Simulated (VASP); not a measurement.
# Li3Ti8O16 (a cell with a defect) in VASP: notebook, part 2 of 2

VASP 6.6.1. Earlier steps stand in the parts before.

## Step 3: Single point, LDA

INCAR

```
PREC = Accurate
ENCUT = 520
EDIFF = 1E-6
ISMEAR = -1
SIGMA = 0.05
LREAL = Auto
LASPH = T
NELM = 100
ALGO = Normal
ISIF = 2
LWAVE = F
LCHARG = F
NBANDS = 120
```

KPOINTS

```
Automatic mesh
0
Gamma
  2 2 1
```

POSCAR

```
Li3Ti8O16
1.0
   -2.9551890000     -5.1126200000      0.0000000000
    2.9551890000     -5.1126200000      0.0000000000
    0.0000000000      0.0000000000      9.7657150000
Li Ti O
3 8 16
Direct
    0.6244167509      0.1620097780      1.1102924875
    0.0327243773      0.2381934691      0.5945186809
    1.0558608321      0.6963914378      0.9655821412
    0.8648037171      0.3784727244      0.8705353371
    0.1209026928      0.6379254619      0.3547410507
    0.3823670326      0.4195896941      0.6336760800
    0.1132498820      0.1256687155      0.1690710818
    0.3646760232      0.8900231330      0.8836833760
    0.6530083233      0.1228561063      0.3791632256
    0.8246536033      0.8735168063      0.6642319584
    0.5894661826      0.6231019331      0.1512434061
    0.7534351806      0.2811811218      0.2362243830
    0.0018658986      0.0210186499      0.9341251511
    0.4822146698      0.4980850591      0.4618299838
    0.2115480637      0.7798027506      0.7177457053
    0.2579220567      0.2793758453      0.2802969368
    0.0027313338      0.5722380557      0.5441997847
    0.9607855555      0.4721196868      0.0322454628
    0.2158165865      0.1920955994      0.7713823309
    0.2501034014      0.7583619256      0.2112287733
    0.4912214001      0.5142317727      0.9768665172
    0.9907864198      0.9772847453      0.4549794869
    0.6782455886      0.2453121959      0.7229475773
    0.7907692605      0.7734776423      0.2746854685
    0.5535037629      0.0304238516      0.5474355948
    0.4569072116      0.9540327761      0.0582445832
    0.7265500981      0.7116948722      0.7867626692
```

Potentials or basis: VASP PAW LDA potentials, release 64 (Li_sv, Ti_sv, O).

Launch:

```
$ cat potpaw_LDA.64/Li_sv/POTCAR potpaw_LDA.64/Ti_sv/POTCAR potpaw_LDA.64/O/POTCAR > POTCAR
$ mpirun -np 1 vasp_std > vasp.out
```

OUTCAR:

```text
PREC = Accurate
   ENCUT = 520
   EDIFF = 1E-6
   ISMEAR = -1
   LREAL = Auto
   LASPH = T
   NELM = 100
   ISIF = 2

 ion  position               nearest neighbor table
   1  0.624  0.162  0.110-  12 1.77  26 1.99  21 2.24   9 2.63  11 2.66
   2  0.033  0.238  0.595-  17 1.95  19 1.98  22 2.16
   3  0.056  0.696  0.966-  18 1.80  13 1.81  21 2.24   8 2.71
   4  0.865  0.378  0.871-  18 1.85  27 1.90  13 1.95  19 2.04  23 2.18  21 2.20
   5  0.121  0.638  0.355-  24 1.87  20 1.90  16 1.99  22 2.01  17 2.08  14 2.14   9 2.83
   6  0.382  0.420  0.634-  23 1.75  14 1.91  15 2.02  17 2.14  25 2.17  19 2.43
   7  0.113  0.126  0.169-  16 1.87  20 1.94  12 1.96  26 2.06  18 2.22  11 2.90
   8  0.365  0.890  0.884-  26 1.88  19 1.90  13 1.94  27 2.08  15 2.11  21 2.16   3 2.71
   9  0.653  0.123  0.379-  22 1.89  25 1.91  12 1.93  24 2.07  14 2.09  16 2.25   1 2.63   5 2.83

  10  0.825  0.874  0.664-  27 1.80  25 1.80  17 1.94  23 2.00  15 2.13
  11  0.589  0.623  0.151-  20 1.84  26 1.93  12 1.94  21 2.01  24 2.17  18 2.24   1 2.66   7 2.90

  12  0.753  0.281  0.236-   1 1.77   9 1.93  11 1.94   7 1.96
  13  0.002  0.021  0.934-   3 1.81   8 1.94   4 1.95
  14  0.482  0.498  0.462-   6 1.91   9 2.09   5 2.14
  15  0.212  0.780  0.718-   6 2.02   8 2.11  10 2.13
  16  0.258  0.279  0.280-   7 1.87   5 1.99   9 2.25
  17  0.003  0.572  0.544-  10 1.94   2 1.95   5 2.08   6 2.14
  18  0.961  0.472  0.032-   3 1.80   4 1.85   7 2.22  11 2.24
  19  0.216  0.192  0.771-   8 1.90   2 1.98   4 2.04   6 2.43
  20  0.250  0.758  0.211-  11 1.84   5 1.90   7 1.94
  21  0.491  0.514  0.977-  11 2.01   8 2.16   4 2.20   1 2.24   3 2.24
  22  0.991  0.977  0.455-   9 1.89   5 2.01   2 2.16
  23  0.678  0.245  0.723-   6 1.75  10 2.00   4 2.18
  24  0.791  0.773  0.275-   5 1.87   9 2.07  11 2.17
  25  0.554  0.030  0.547-  10 1.80   9 1.91   6 2.17
  26  0.457  0.954  0.058-   8 1.88  11 1.93   1 1.99   7 2.06
  27  0.727  0.712  0.787-  10 1.80   4 1.90   8 2.08

  LATTYP: Found a base centered orthorhombic cell.
 ALAT       =     5.9103780000
 B/A-ratio  =     1.7300483996
 C/A-ratio  =     1.6522995653

  Lattice vectors:

 A1 = (  -2.9551890000,   5.1126200000,   0.0000000000)
 A2 = (  -2.9551890000,  -5.1126200000,   0.0000000000)
 A3 = (   0.0000000000,   0.0000000000,   9.7657150000)

Analysis of symmetry for initial positions (statically):
=====================================================================
 Subroutine PRICEL returns:
 Original cell was already a primitive cell.

 Routine SETGRP: Setting up the symmetry group for a
 base centered orthorhombic supercell.

 Subroutine GETGRP returns: Found  1 space group operations
 (whereof  1 operations were pure point group operations)
 out of a pool of  8 trial point group operations.

The static configuration has the point symmetry C_1 .

Analysis of symmetry for dynamics (positions and initial velocities):
=====================================================================
 Subroutine PRICEL returns:
 Original cell was already a primitive cell.

 Routine SETGRP: Setting up the symmetry group for a
 base centered orthorhombic supercell.

 Subroutine GETGRP returns: Found  1 space group operations
 (whereof  1 operations were pure point group operations)
 out of a pool of  8 trial point group operations.

The dynamic configuration has the point symmetry C_1 .

 Subroutine INISYM returns: Found  1 space group operations
[... 105 lines left out ...]
  0.500000  0.000000  0.000000      1.000000
  0.000000  0.500000  0.000000      1.000000
  0.500000  0.500000  0.000000      1.000000
   k-points           NKPTS =      4   k-points in BZ     NKDIM =      4   number of bands    NBANDS=    120
   number of dos      NEDOS =    301   number of ions     NIONS =     27
   total plane-waves  NPLWV = 184320
   dimension x,y,z NGX =    48 NGY =   48 NGZ =   80
   dimension x,y,z NGXF=    96 NGYF=   96 NGZF=  160
   ions per type =               3   8  16
   NGX,Y,Z   is equivalent  to a cutoff of  13.51, 13.51, 13.62 a.u.
   NGXF,Y,Z  is equivalent  to a cutoff of  27.03, 27.03, 27.24 a.u.
 SYSTEM =  unknown system
   PREC   = accura    normal or accurate (medium, high low for compatibility)
   ISTART =      0    job   : 0-new  1-cont  2-samecut
   ICHARG =      2    charge: 1-file 2-atom 10-const
   ISPIN  =      1    spin polarized calculation?
   LNONCOLLINEAR =      F non collinear calculations
   LSORBIT =      F    spin-orbit coupling
   LASPH  =      T    aspherical Exc in radial PAW
   ENCUT  =  520.0 eV  38.22 Ry    6.18 a.u.  10.98 10.98 18.16*2*pi/ulx,y,z
   NELM   =    100;   NELMIN=  2; NELMDL= -5     # of ELM steps
   EDIFF  = 0.1E-05   stopping-criterion for ELM
   LREAL  =      T    real-space projection
   EDIFFG = 0.1E-04   stopping-criterion for IOM
   NSW    =      0    number of steps for IOM
   IBRION =     -1    ionic relax: 0-MD 1-quasi-New 2-CG
   NFREE  =      0    steps in history (QN), initial steepest desc. (CG)
   ISIF   =      2    stress and relaxation
   ISYM   =      2    0-nonsym 1-usesym 2-fastsym
   POTIM  = 0.5000    time-step for ionic-motion
   TEBEG  =    0.0;   TEEND  =   0.0 temperature during run
   PSTRESS=    0.0 pullay stress
   NELECT =     201.0000    total number of electrons
   NUPDOWN=      -1.0000    fix difference up-down
   EMIN   =  10.00;   EMAX   =-10.00  energy-range for DOS
   EFERMI =   0.00;   METHOD = LEGACY
   ISMEAR =    -1;   SIGMA  =   0.05  broadening in eV -4-tet -1-fermi 0-gaus
   EFERMI_NEDOS =   21; number of points for ismear=-14 and -15
   IALGO  =     38    algorithm
   IMIX   =      4    mixing-type and parameters
     AMIX     =   0.40;   BMIX     =  1.00
     AMIX_MAG =   1.60;   BMIX_MAG =  1.00
  volume/ion in A,a.u.               =      10.93        73.76
  Fermi-wavevector in a.u.,A,eV,Ry     =   1.440409  2.721979 28.229081  2.074779
  Thomas-Fermi vector in A             =   2.559157
   LORBIT       =      0    0 simple, 1 ext, 2 COOP (PROOUT), +10 PAW based schemes
   GGA     = CA    functional components
   LHFCALC =     F    Hartree Fock is set to
   AEXX    =    0.0000 exact exchange contribution
   IVDW    =     0    specifies the selected vdW correction
   LEPSILON=     F    determine dielectric tensor
   LRPA    =     F    only Hartree local field effects (RPA)
 non-spin polarized calculation
  energy-cutoff  :      520.00
  volume of cell :      295.10
 maximum number of plane-waves:      7966
 NGX is ok and might be reduce to    48
   NGX = 21   NGY = 21   NGZ = 37

 number of electron     200.9999997 magnetization

 Free energy of the ion-electron system (eV)
  ---------------------------------------------------
  ext. energy  EPLUGINS =         0.00000000
  ---------------------------------------------------
  free energy    TOTEN  =      -241.52836221 eV

  energy without entropy =     -241.38972321  energy(sigma->0) =     -241.45904271

 E-fermi :   6.1198     XC(G=0): -11.2626

 val. band max:        6.0062185353   @ k =   0.5000   0.5000   0.0000
 cond. band min:       6.1238744084   @ k =   0.0000   0.0000   0.0000
 fundamental gap:      0.1176558731
 Fermi energy:         6.1197568145

 k-point     1 :       0.0000    0.0000    0.0000
  band No.  band energies     occupation
      1     -51.9559      2.00000
      2     -51.9452      2.00000
      3     -51.9143      2.00000
      4     -51.8365      2.00000
      5     -51.8011      2.00000
      6     -51.7573      2.00000
[... 449 lines left out ...]
    111       7.0926      0.00000
    112       7.1090      0.00000
 [bands above 112 left out]

------------------------ aborting loop because EDIFF is reached ----------------------------------------

  FORCE on cell =-STRESS in cart. coord.  units (eV):
  Direction    XX          YY          ZZ          XY          YZ          ZX
  --------------------------------------------------------------------------------------
  -------------------------------------------------------------------------------------
  Total      -15.6905276    -11.3041324    -11.1887848     -1.5013425      6.2625380     -2.6235533
  in kB      -85.1893515    -61.3740809    -60.7478183     -8.1513126     34.0015048    -14.2441868
  external PRESSURE =     -69.1037503 kB  Pullay stress =       0.0000000 kB

 VOLUME and BASIS-vectors are now :
 -----------------------------------------------------------------------------
  energy-cutoff  :      520.00
  volume of cell :      295.10
      direct lattice vectors                 reciprocal lattice vectors
    -2.955189000 -5.112620000  0.000000000    -0.169193916 -0.097797216  0.000000000
     2.955189000 -5.112620000  0.000000000     0.169193916 -0.097797216  0.000000000
     0.000000000  0.000000000  9.765715000     0.000000000  0.000000000  0.102399056

 POSITION                                       TOTAL-FORCE (eV/Angst)
 -----------------------------------------------------------------------------------
     -1.36650     -4.02070      1.07708         0.266409      1.211605     -1.495919
      0.60720     -1.38510      5.80590        -0.381926      0.416364     -0.541409
      1.89289     -3.84598      9.42960        -0.564351     -0.309743      0.116794
     -1.43720     -6.35640      8.50140        -1.654335      1.843122      0.909194
      1.52790     -3.87960      3.46430         0.071313      0.483436      1.925698
      0.11000     -4.10010      6.18830         2.895978     -0.286415     -1.407742
[... 19 lines left out ...]
      1.46910     -7.21360      0.56880         0.713891     -0.813571     -0.310715
     -0.04390     -7.35320      7.68330         0.671366     -0.051846      0.887722
 -----------------------------------------------------------------------------------
    total drift:                                0.014143     -0.017904     -0.024741

  FREE ENERGIE OF THE ION-ELECTRON SYSTEM (eV)
  ---------------------------------------------------
  free  energy   TOTEN  =      -241.5283622087 eV

  energy  without entropy=     -241.3897232115  energy(sigma->0) =     -241.45904271
```

Wall time 10 min (1 thread of Intel Xeon Platinum 8488C (Sapphire Rapids), shared host); peak memory 0.39 GiB.

What came out:

```yaml
Free_energy: -241.5284 eV
Largest_force: 3.233 eV/Å
Band_gap_on_the_k_mesh: zero (an odd number of electrons rules out a gap without spin polarisation)
```

Forces on the atoms (eV/Å):
```
Li   0.266  1.212 -1.496
Li  -0.382  0.416 -0.541
Li  -0.564 -0.310  0.117
Ti  -1.654  1.843  0.909
Ti   0.071  0.483  1.926
Ti   2.896 -0.286 -1.408
Ti   0.076 -2.397 -1.088
Ti   0.697  1.434 -1.685
Ti  -0.439  0.204  1.074
Ti  -1.791 -1.709 -1.462
Ti  -0.828 -2.088 -1.380
O   -0.250 -0.197 -0.463
O    0.190 -0.026  2.288
O   -0.385  2.151  0.500
O   -1.589  2.383 -0.421
O   -0.375 -0.153  0.221
O   -1.491 -0.223  0.569
O   -0.212  1.263  0.867
O    1.693 -1.368  0.034
O    0.802  0.477  0.309
O   -0.266 -1.508  0.309
O    1.013  0.326 -0.427
O   -1.691 -1.833  1.298
O    1.008  0.239 -0.069
O    1.820  0.531 -0.557
O    0.714 -0.814 -0.311
O    0.671 -0.052  0.888
```

Levels at points of the mesh, in eV from the Fermi level:
```csv
k point,band 96,band 97,band 98,band 99,band 100,band 101,band 102,band 103,band 104,band 105
"(0.00, 0.00, 0.00)",-3.19,-3.01,-2.91,-2.70,-0.22,-0.12,0.00,0.09,0.18,0.27
"(0.50, 0.00, 0.00)",-3.46,-3.24,-3.01,-2.79,0.04,0.13,0.16,0.21,0.38,0.44
"(0.00, 0.50, 0.00)",-3.44,-3.23,-3.03,-2.92,0.04,0.10,0.16,0.25,0.33,0.45
"(0.50, 0.50, 0.00)",-3.35,-3.20,-3.11,-2.99,-0.25,-0.11,0.01,0.07,0.21,0.32
```

Caveat: the k points lie up to 0.64 Å⁻¹ apart, too coarse for converged energies and pressures of a metal; the cutoff is under 1.25 times the usual one of these potentials, so pressure, stress and relaxed cells hold a basis-set (Pulay) error; the atoms stand as in a frame of molecular dynamics; an odd number of electrons without spin polarisation forces a metal; a magnetic or distorted state may lie lower; semilocal functionals often make such compounds metallic where correlation or magnetic order opens a gap, which also shifts bond lengths.

## Step 4: Single point, LDA

INCAR

```
ALGO = Normal ; EDIFF = 1E-7
ENCUT = 520 ; ISIF = 2
ISMEAR = -1 ; LASPH = T
LCHARG = F ; LREAL = Auto
LWAVE = F ; NBANDS = 120
NELM = 80 ; PREC = Accurate
SIGMA = 0.05
```

KPOINTS

```
k-points
0
Gamma
  2 2 1
```

POSCAR

```
Li3Ti8O16
1.0
   -2.9551890000     -5.1126200000      0.0000000000
    2.9551890000     -5.1126200000      0.0000000000
    0.0000000000      0.0000000000      9.7657150000
Li Ti O
3 8 16
Direct
    0.7718685545     -0.0266928911      1.0547921990
    0.0715914425      0.1786911915      0.5686424394
    1.2349861144      0.5608837135      1.0646429883
    0.8632335103      0.3471243884      0.8687331138
    0.1007971548      0.6524369991      0.3477164754
    0.3468369169      0.3767842401      0.6642729181
    0.1082298954      0.1875480033      0.1479154368
    0.3605683896      0.8617207694      0.8599472747
    0.5807265775      0.1778081855      0.3897103284
    0.8718630575      0.8508153344      0.6404753774
    0.6079908554      0.6470408113      0.1402764672
    0.7943111090      0.2718741346      0.2261380759
    0.0196449917      0.0493216046      0.9937214019
    0.4636747005      0.4909825985      0.4427325598
    0.1444962645      0.7319037027      0.7717202478
    0.2446439321      0.3081254895      0.2895128518
    0.0245637263      0.5070032589      0.5509274027
    0.9710842020      0.5304355667      0.0531041506
    0.2271557592      0.2610283812      0.7987433588
    0.2654808428      0.7735363343      0.2186322251
    0.5221782159      0.5390976075      0.9434229854
    0.9782921694      0.9417801223      0.4916485890
    0.8296250254      0.1794466443      0.7155953251
    0.7595924866      0.7632470752      0.2790681481
    0.5031131911      0.0477785239      0.5573990230
    0.4576693465      0.9966534860      0.0287229353
    0.6783819739      0.7448413441      0.7840081346
```

Launch:

```
$ cat potpaw_LDA.64/Li_sv/POTCAR potpaw_LDA.64/Ti_sv/POTCAR potpaw_LDA.64/O/POTCAR > POTCAR
$ mpirun -np 1 vasp_std > vasp.out
```

Wall time 10 min (1 thread of Intel Xeon Platinum 8488C (Sapphire Rapids), shared host); peak memory 0.39 GiB.

The run converged. Its results:

- Free energy: -240.7308 eV
- Largest force: 3.648 eV/Å
- Band gap on the k mesh: zero (an odd number of electrons rules out a gap without spin polarisation)

Forces in eV/Å, atoms in the order of the input:
```
Li  -0.128  0.024  0.061
Li  -0.001  0.346 -0.209
Li  -0.470 -1.002 -0.625
Ti   0.027 -1.453 -0.839
Ti   1.268 -0.875  1.559
Ti   0.450 -0.501  0.140
Ti  -0.874  0.110 -0.777
Ti   1.033 -0.766  0.379
Ti  -2.258  0.674 -0.710
Ti   0.613  1.895  2.321
Ti  -0.568 -1.599  0.433
O    1.310  1.038  0.180
O    0.474  0.039 -1.917
O    0.829 -0.052  1.503
O   -1.733 -0.995 -1.515
O   -1.493 -0.278  0.152
O   -0.572 -1.316  0.344
O    0.223  2.812 -0.280
O   -0.369  1.712  0.165
O    0.235  0.656 -0.298
O   -0.684  1.087  2.679
O    0.510 -0.749 -3.533
O    2.311  0.386  0.641
O    0.520 -1.096  0.208
O    0.613 -0.998 -0.671
O   -0.395  0.911  1.240
O   -0.872 -0.011 -0.631
```

Levels at points of the mesh, in eV from the Fermi level:
| k point | band 96 | band 97 | band 98 | band 99 | band 100 | band 101 | band 102 | band 103 | band 104 | band 105 |
| --- | --- | --- | --- | --- | --- | --- | --- | --- | --- | --- |
| (0.00, 0.00, 0.00) | -3.23 | -3.17 | -3.04 | -2.90 | -0.10 | -0.01 | 0.05 | 0.17 | 0.21 | 0.34 |
| (0.50, 0.00, 0.00) | -3.42 | -3.30 | -3.24 | -3.01 | -0.08 | 0.04 | 0.21 | 0.32 | 0.35 | 0.46 |
| (0.00, 0.50, 0.00) | -3.35 | -3.29 | -3.14 | -3.05 | -0.08 | 0.04 | 0.15 | 0.20 | 0.35 | 0.38 |
| (0.50, 0.50, 0.00) | -3.44 | -3.31 | -3.19 | -2.96 | -0.17 | -0.05 | 0.08 | 0.18 | 0.27 | 0.41 |

Caveat: the k points lie up to 0.64 Å⁻¹ apart, too coarse for converged energies and pressures of a metal; the cutoff is under 1.25 times the usual one of these potentials, so pressure, stress and relaxed cells hold a basis-set (Pulay) error; the atoms stand as in a frame of molecular dynamics; an odd number of electrons without spin polarisation forces a metal; a magnetic or distorted state may lie lower; semilocal functionals often make such compounds metallic where correlation or magnetic order opens a gap, which also shifts bond lengths.

## Step 5: Summary

| cell | gap on the mesh (eV) | largest force (eV/Å) |
| --- | --- | --- |
| as given, atomic positions A | none | 4.58 |
| as given, atomic positions B | none | 3.23 |
| as given, atomic positions C | none | 3.65 |

Alike in all rows: task single point; level LDA; potentials or basis VASP PAW LDA potentials, release 64 (Li_sv, Ti_sv, O); no spin polarisation; k mesh 2 × 2 × 1; cutoff (eV) 520; smearing fermi-dirac 0.05 eV.

Caveats: all runs use coarse meshes; the cutoff is under 1.25 times the usual one of these potentials, so pressure, stress and relaxed cells hold a basis-set (Pulay) error; the atoms stand as in a frame of molecular dynamics; an odd number of electrons without spin polarisation forces a metal; a magnetic or distorted state may lie lower; semilocal functionals often make such compounds metallic where correlation or magnetic order opens a gap, which also shifts bond lengths.

Absolute energies hang on the potentials; compare differences alone.
